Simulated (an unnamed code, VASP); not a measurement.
# InSb in two plane-wave programs, part 2 of 2

Aim: how closely do two programs agree when they are given the same cell, functional and k mesh?

VASP 6.6.1 and the unnamed code.

So far: The structure; the unnamed code: single point, RPBE.

## (3) VASP: single point, RPBE

Level of this step: RPBE; plane waves and PAW (Sb, In_d) (VASP).

The same cell, functional, mesh and smearing now go to VASP, with its own data sets and cutoff.

Lines of VASP's logs that name or quote its potential files are left out.

INCAR reads:

```
SYSTEM = InSb
PREC = Normal
ENCUT = 400
EDIFF = 1E-06
NELM = 120
ISMEAR = 0
SIGMA = 0.05
LREAL = Auto
ALGO = Fast
GGA = RP
NBANDS = 109
LORBIT = 11
LWAVE = .FALSE.
LCHARG = .TRUE.
IDIPOL = 3
LDIPOL = .TRUE.
DIPOL = 0.5 0.5 0.437
LVHAR = .TRUE.
LVACPOTAV = .TRUE.
LELF = .TRUE.
NEDOS = 1500
```

POSCAR reads:

```
InSb
1.0
    9.1615582998      0.0000000000      0.0000000000
   -4.5807791499      7.9341422258      0.0000000000
    0.0000000000      0.0000000000     24.2807381423
Sb In
8 8
Direct
    0.5000000000      0.0000000000      0.3335977700
    0.5000000000      0.5000000000      0.3335977700
    0.0000000000      0.0000000000      0.3335977700
    0.0000000000      0.5000000000      0.3335977700
    0.6666666700      0.8333333300      0.5014997084
    0.6666666700      0.3333333300      0.5014997084
    0.1666666700      0.8333333300      0.5014997084
    0.1666666700      0.3333333300      0.5014997084
    0.1666666700      0.8333333300      0.3721076200
    0.1666666700      0.3333333300      0.3721076200
    0.6666666700      0.8333333300      0.3721076200
    0.6666666700      0.3333333300      0.3721076200
    0.3333333300      0.6666666700      0.5402165133
    0.3333333300      0.1666666700      0.5402165133
    0.8333333300      0.6666666700      0.5402165133
    0.8333333300      0.1666666700      0.5402165133
```

KPOINTS reads:

```
Automatic mesh
0
Gamma
2 2 1
0 0 0
```

The projector-augmented-wave data sets are Sb and In_d (PBE family, release 64).

Run with:

```
mpirun -np 4 vasp_std
```

Numbers of over 12 decimals in the logs are rounded to 6 here.

Output:

```text
[banner, memory and clock lines left out]
running    4 mpi-ranks, on    1 nodes
 distrk:  each k-point on    4 cores,    1 groups
 distr:  one band on    1 cores,    4 groups

 POSCAR found type information on POSCAR SbIn
 POSCAR found :  2 types and      16 ions
|                                                                             |
|               ----> ADVICE to this user running VASP <----                  |
|                                                                             |
|     You enforced a specific xc type in the INCAR file but a different       |
|     [... a line on the potential file left out ...]
|     I HOPE YOU KNOW WHAT YOU ARE DOING!                                     |
|                                                                             |

 LDA part: xc-table for (Slater+PW92), standard interpolation
|                                                                             |
|           W    W    AA    RRRRR   N    N  II  N    N   GGGG   !!!           |
|           W    W   A  A   R    R  NN   N  II  NN   N  G    G  !!!           |
|           W    W  A    A  R    R  N N  N  II  N N  N  G       !!!           |
|           W WW W  AAAAAA  RRRRR   N  N N  II  N  N N  G  GGG   !            |
|           WW  WW  A    A  R   R   N   NN  II  N   NN  G    G                |
|           W    W  A    A  R    R  N    N  II  N    N   GGGG   !!!           |
|                                                                             |
|     The number of bands has been changed from the values supplied in        |
|     The orbitals not found in the WAVECAR file will be initialized with     |
|     random numbers, which is usually adequate. For correlated               |
|     calculations, however, you should redo the groundstate calculation.     |
|     I found NBANDS = 109. Now, NBANDS = 112.                                |
|                                                                             |

 POSCAR, INCAR and KPOINTS ok, starting setup
 FFT: planning ... GRIDC
 FFT: planning ... GRID_SOFT
 FFT: planning ... GRID
 WAVECAR not read
 entering main loop
       N       E                     dE             d eps       ncg     rms          rms(c)
DAV:   1     0.101824307408E+04    0.10182E+04   -0.47241E+04   552   0.813E+02
DAV:   2     0.448955647477E+02   -0.97335E+03   -0.94315E+03   528   0.239E+02
DAV:   3    -0.436033835390E+02   -0.88499E+02   -0.87650E+02   544   0.104E+02
DAV:   4    -0.471425821854E+02   -0.35392E+01   -0.35340E+01   560   0.237E+01
DAV:   5    -0.472903406340E+02   -0.14776E+00   -0.14774E+00   616   0.423E+00    0.110E+01
RMM:   6    -0.457019041614E+02    0.15884E+01   -0.20330E+00   570   0.400E+00    0.617E+00
RMM:   7    -0.460815791833E+02   -0.37968E+00   -0.62888E-01   571   0.234E+00    0.425E+00
RMM:   8    -0.453121784117E+02    0.76940E+00   -0.52073E-01   592   0.207E+00    0.105E+00
RMM:   9    -0.453376166415E+02   -0.25438E-01   -0.25499E-01   590   0.177E+00    0.151E+00
RMM:  10    -0.452223258413E+02    0.11529E+00   -0.55026E-02   665   0.799E-01    0.526E-01
RMM:  11    -0.452147470229E+02    0.75788E-02   -0.14401E-02   748   0.342E-01    0.529E-01
RMM:  12    -0.452155452852E+02   -0.79826E-03   -0.18075E-03   745   0.114E-01    0.582E-01
RMM:  13    -0.452019259368E+02    0.13619E-01   -0.70239E-03   593   0.312E-01    0.327E-01
RMM:  14    -0.451986893659E+02    0.32366E-02   -0.25189E-03   583   0.105E-01    0.226E-01
[...]
RMM:  19    -0.451992234257E+02   -0.30010E-03   -0.34565E-05   596   0.145E-02    0.442E-02
RMM:  20    -0.451994318029E+02   -0.20838E-03   -0.25852E-05   544   0.113E-02    0.349E-02
RMM:  21    -0.451994703516E+02   -0.38549E-04   -0.68038E-06   546   0.689E-03    0.355E-02
RMM:  22    -0.451995304596E+02   -0.60108E-04   -0.27312E-06   460   0.603E-03    0.293E-02
RMM:  23    -0.451995713143E+02   -0.40855E-04   -0.34364E-06   479   0.516E-03    0.220E-02
RMM:  24    -0.451995818293E+02   -0.10515E-04   -0.17029E-06   456   0.581E-03    0.172E-02
RMM:  25    -0.451995912727E+02   -0.94434E-05   -0.11493E-06   471   0.334E-03    0.105E-02
RMM:  26    -0.451995913722E+02   -0.99502E-07   -0.44618E-07   421   0.278E-03
|                                                                             |
|           W    W    AA    RRRRR   N    N  II  N    N   GGGG   !!!           |
|           W    W   A  A   R    R  NN   N  II  NN   N  G    G  !!!           |
|           W    W  A    A  R    R  N N  N  II  N N  N  G       !!!           |
|           W WW W  AAAAAA  RRRRR   N  N N  II  N  N N  G  GGG   !            |
|           WW  WW  A    A  R   R   N   NN  II  N   NN  G    G                |
|           W    W  A    A  R    R  N    N  II  N    N   GGGG   !!!           |
|                                                                             |
|     Did not find any points to average over, which means that no vacuum     |
|     field-free region was found. Please increase the size of  your cell     |
|     in the dimension of the dipole correction to obtain accurate            |
|     workfunction values.                                                    |
|                                                                             |

   1 F= -.45199591E+02 E0= -.45189611E+02  d E =-.199606E-01
```

OUTCAR, selected parts (step 3):

```text
ion  position               nearest neighbor table
   1  0.500  0.000  0.334-  12 2.81   9 2.81  11 2.81
   2  0.500  0.500  0.334-  11 2.81  10 2.81  12 2.81
   3  0.000  0.000  0.334-  10 2.81  11 2.81   9 2.81
   4  0.000  0.500  0.334-   9 2.81  12 2.81  10 2.81
   5  0.667  0.833  0.501-  15 2.81  16 2.81  13 2.81  11 3.14
   6  0.667  0.333  0.501-  16 2.81  15 2.81  14 2.81  12 3.14
   7  0.167  0.833  0.501-  13 2.81  14 2.81  15 2.81   9 3.14
   8  0.167  0.333  0.501-  14 2.81  13 2.81  16 2.81  10 3.14
   9  0.167  0.833  0.372-   4 2.81   1 2.81   3 2.81   7 3.14
  10  0.167  0.333  0.372-   3 2.81   2 2.81   4 2.81   8 3.14
  11  0.667  0.833  0.372-   2 2.81   3 2.81   1 2.81   5 3.14
  12  0.667  0.333  0.372-   1 2.81   4 2.81   2 2.81   6 3.14
  13  0.333  0.667  0.540-   7 2.81   8 2.81   5 2.81
  14  0.333  0.167  0.540-   8 2.81   7 2.81   6 2.81
  15  0.833  0.667  0.540-   5 2.81   6 2.81   7 2.81
  16  0.833  0.167  0.540-   6 2.81   5 2.81   8 2.81

  LATTYP: Found a hexagonal cell.
 ALAT       =     9.1615582998
 C/A-ratio  =     2.6502847384

 Subroutine GETGRP returns: Found  6 space group operations
 (whereof  6 operations were pure point group operations)

The static configuration has the point symmetry C_3v.

 Found      2 irreducible k-points:

   k-points           NKPTS =      2   k-points in BZ     NKDIM =      2   number of bands    NBANDS=    112

   dimension x,y,z NGX =    48 NGY =   48 NGZ =  120
   dimension x,y,z NGXF=    96 NGYF=   96 NGZF=  240

   ENCUT  =  400.0 eV  29.40 Ry    5.42 a.u.  14.94 14.94 39.60*2*pi/ulx,y,z

   NELECT =     144.0000    total number of electrons

 k-points in reciprocal lattice and weights: Automatic mesh
   0.00000000  0.00000000  0.00000000       0.250
   0.50000000 -0.00000000  0.00000000       0.750

 dipolmoment           0.000000      0.000000     -0.679134 electrons x Angstroem

 average (electrostatic) potential at core
       1 -93.1488       2 -93.1488       3 -93.1488       4 -93.1488       5 -94.0723
       6 -94.0723       7 -94.0723       8 -94.0723       9-102.2933      10-102.2933
      11-102.2933      12-102.2933      13-103.1119      14-103.1119      15-103.1119
      16-103.1119

 E-fermi :  -1.0399

 k-point     1 :       0.0000    0.0000    0.0000
  band No.  band energies     occupation
    ...
     68      -2.1070      2.00000
     69      -2.0286      2.00000
     70      -2.0286      2.00000
     71      -1.0753      1.68343
     72      -1.0753      1.68340
     73      -0.8843      0.00001
     74      -0.8843      0.00001
     75      -0.8843      0.00001
     76      -0.7736      0.00000
     77      -0.2223      0.00000
    ...

 k-point     2 :       0.5000   -0.0000    0.0000
  band No.  band energies     occupation
    ...
     68      -2.1092      2.00000
     69      -1.7572      2.00000
     70      -1.7572      2.00000
     71      -1.5832      2.00000
     72      -1.5832      2.00000
     73      -0.9827      0.10552
     74      -0.9827      0.10552
     75      -0.5651      0.00000
     76      -0.5651      0.00000
     77       0.5581      0.00000
    ...

  Total       12.6466307     12.6466307     -0.2239805      0.0000000     -0.0000000      0.0000000
  in kB       11.4803255     11.4803255     -0.2033244      0.0000000     -0.0000000      0.0000000
  external PRESSURE =       7.5857755 kB  Pullay stress =       0.0000000 kB

  energy-cutoff  :      400.00
  volume of cell :     1764.95
      direct lattice vectors                 reciprocal lattice vectors
     9.161558300  0.000000000  0.000000000     0.109151737  0.063018785  0.000000000
    -4.580779150  7.934142226  0.000000000     0.000000000  0.126037569  0.000000000
     0.000000000  0.000000000 24.280738142     0.000000000  0.000000000  0.041184909

 POSITION                                       TOTAL-FORCE (eV/Angst)
 -----------------------------------------------------------------------------------
      4.58078      0.00000      8.10000         0.000000      0.000000     -0.119102
      2.29039      3.96707      8.10000         0.000000      0.000000     -0.119102
      0.00000      0.00000      8.10000         0.000000      0.000000     -0.119102
     -2.29039      3.96707      8.10000         0.000000      0.000000     -0.119102
      2.29039      6.61179     12.17678         0.000000      0.000000     -0.002693
      4.58078      2.64471     12.17678         0.000000      0.000000     -0.002693
     -2.29039      6.61179     12.17678         0.000000      0.000000     -0.002693
      0.00000      2.64471     12.17678        -0.000000      0.000000     -0.002693
     -2.29039      6.61179      9.03505         0.000000      0.000000      0.117888
      0.00000      2.64471      9.03505         0.000000      0.000000      0.117888
      2.29039      6.61179      9.03505        -0.000000      0.000000      0.117888
      4.58078      2.64471      9.03505        -0.000000      0.000000      0.117888
     -0.00000      5.28943     13.11686         0.000000     -0.000000      0.003907
      2.29039      1.32236     13.11686        -0.000000     -0.000000      0.003907
      4.58078      5.28943     13.11686        -0.000000     -0.000000      0.003907
      6.87117      1.32236     13.11686        -0.000000     -0.000000      0.003907
 -----------------------------------------------------------------------------------
    total drift:                               -0.000033      0.000015      0.070087

  FREE ENERGIE OF THE ION-ELECTRON SYSTEM (eV)
  ---------------------------------------------------
  free  energy   TOTEN  =       -45.1995913722 eV

  energy  without entropy=      -45.1796307542  energy(sigma->0) =      -45.18961106

 vacuum level on the upper side and lower side of the slab         2.006         3.697

 total charge
# of ion       s       p       d       tot
------------------------------------------
    1        1.161   1.270   0.015   2.446
    2        1.161   1.270   0.015   2.446
    3        1.161   1.270   0.015   2.446
    4        1.161   1.270   0.015   2.446
    5        1.158   1.279   0.019   2.455
    6        1.158   1.279   0.019   2.455
    7        1.158   1.279   0.019   2.455
    8        1.158   1.279   0.019   2.455
    9        0.891   0.645   9.856  11.393
   10        0.891   0.645   9.856  11.393
   11        0.891   0.645   9.856  11.393
   12        0.891   0.645   9.856  11.393
   13        0.933   0.597   9.853  11.383
   14        0.933   0.597   9.853  11.383
   15        0.933   0.597   9.853  11.383
   16        0.933   0.597   9.853  11.383
--------------------------------------------------
tot         16.570  15.162  78.972 110.704
```

The gap is under twice the smearing width, so the edge states are partly filled and the run can't tell a small gap from a semimetal.

## (4) Differences

Known differences besides the PAW data sets themselves: the data sets hold 224 valence electrons in the unnamed code (default PAW (the set named soft_2) files) and 144 in VASP; the cutoff is 420 eV in the unnamed code and 400 eV in VASP (PREC = Normal, projectors in real space); the unnamed code makes its cores anew for this functional, VASP keeps those of its PBE data sets; VASP leaves aspherical gradient terms in its spheres out (LASPH is not set), the unnamed code keeps them. Total energies have different zeros and are not compared.

Forces on 10 of the 16 atoms, picked by the larger force of the two programs (eV/Å; atoms numbered as in POSCAR):

```
atom       unnamed x, y, z          VASP x, y, z
 Sb1  0.000, 0.000, -0.094  0.000, 0.000, -0.119
 Sb2  0.000, 0.000, -0.094  0.000, 0.000, -0.119
 Sb3  0.000, 0.000, -0.094  0.000, 0.000, -0.119
 Sb4  0.000, 0.000, -0.094  0.000, 0.000, -0.119
 Sb7   0.000, 0.000, 0.050  0.000, 0.000, -0.003
 Sb8   0.000, 0.000, 0.050  0.000, 0.000, -0.003
 In9   0.000, 0.000, 0.085   0.000, 0.000, 0.118
In10   0.000, 0.000, 0.085   0.000, 0.000, 0.118
In11   0.000, 0.000, 0.085   0.000, 0.000, 0.118
In12   0.000, 0.000, 0.085   0.000, 0.000, 0.118
```

The forces differ by 23 meV/Å r.m.s., which is 47.7 % of the r.m.s. force of 0.05 eV/Å (both taken over all components).

## (5) Further runs

The difference is large enough to ask for its cause, so further runs change the set-up of one program at a time, as the table lists.

```
                                        run  r.m.s. force difference (meV/Å)
                                   as above                               23
         cores kept as stored, as VASP does                               23
   unnamed's larger PAW set (cutoff 620 eV)                               23
norm-conserving potentials (cutoff 1088 eV)                               21
```

Wall times of the further runs, in the table's order: the unnamed code 8.2 s, the unnamed code 21 s and the unnamed code 59 s, on 4 threads of Arm Neoverse V2, shared host.

## (6) Results

| Quantity | Value |
| --- | --- |
| r.m.s. force difference (single point, RPBE) | 23 meV/Å |

The r.m.s. force difference is 23 meV/Å (single point, RPBE), beyond the 12 meV/Å picked in this series as the mark of a large difference. For single point, RPBE: no further run halves the r.m.s. force difference; only the unnamed code's side was varied, and the unnamed code's runs with other potentials lie closer to each other than to VASP, which for this quantity points to VASP's side; this was not tested here. How closely two codes agree says nothing of how well the functional describes the real material.

[Lines on the potential files, build, host, timing and source positions are cut from VASP's logs without a mark.]

[Logs are printed without paths, hosts, clocks, repeated set-up lines and the standing remarks that a program may print on its own settings, such as how far it seeks lower states.]

[Hosts, paths, dates, database ids (printed as entryN), source tags and the programs' standing remarks are cut or masked in the printed files.]
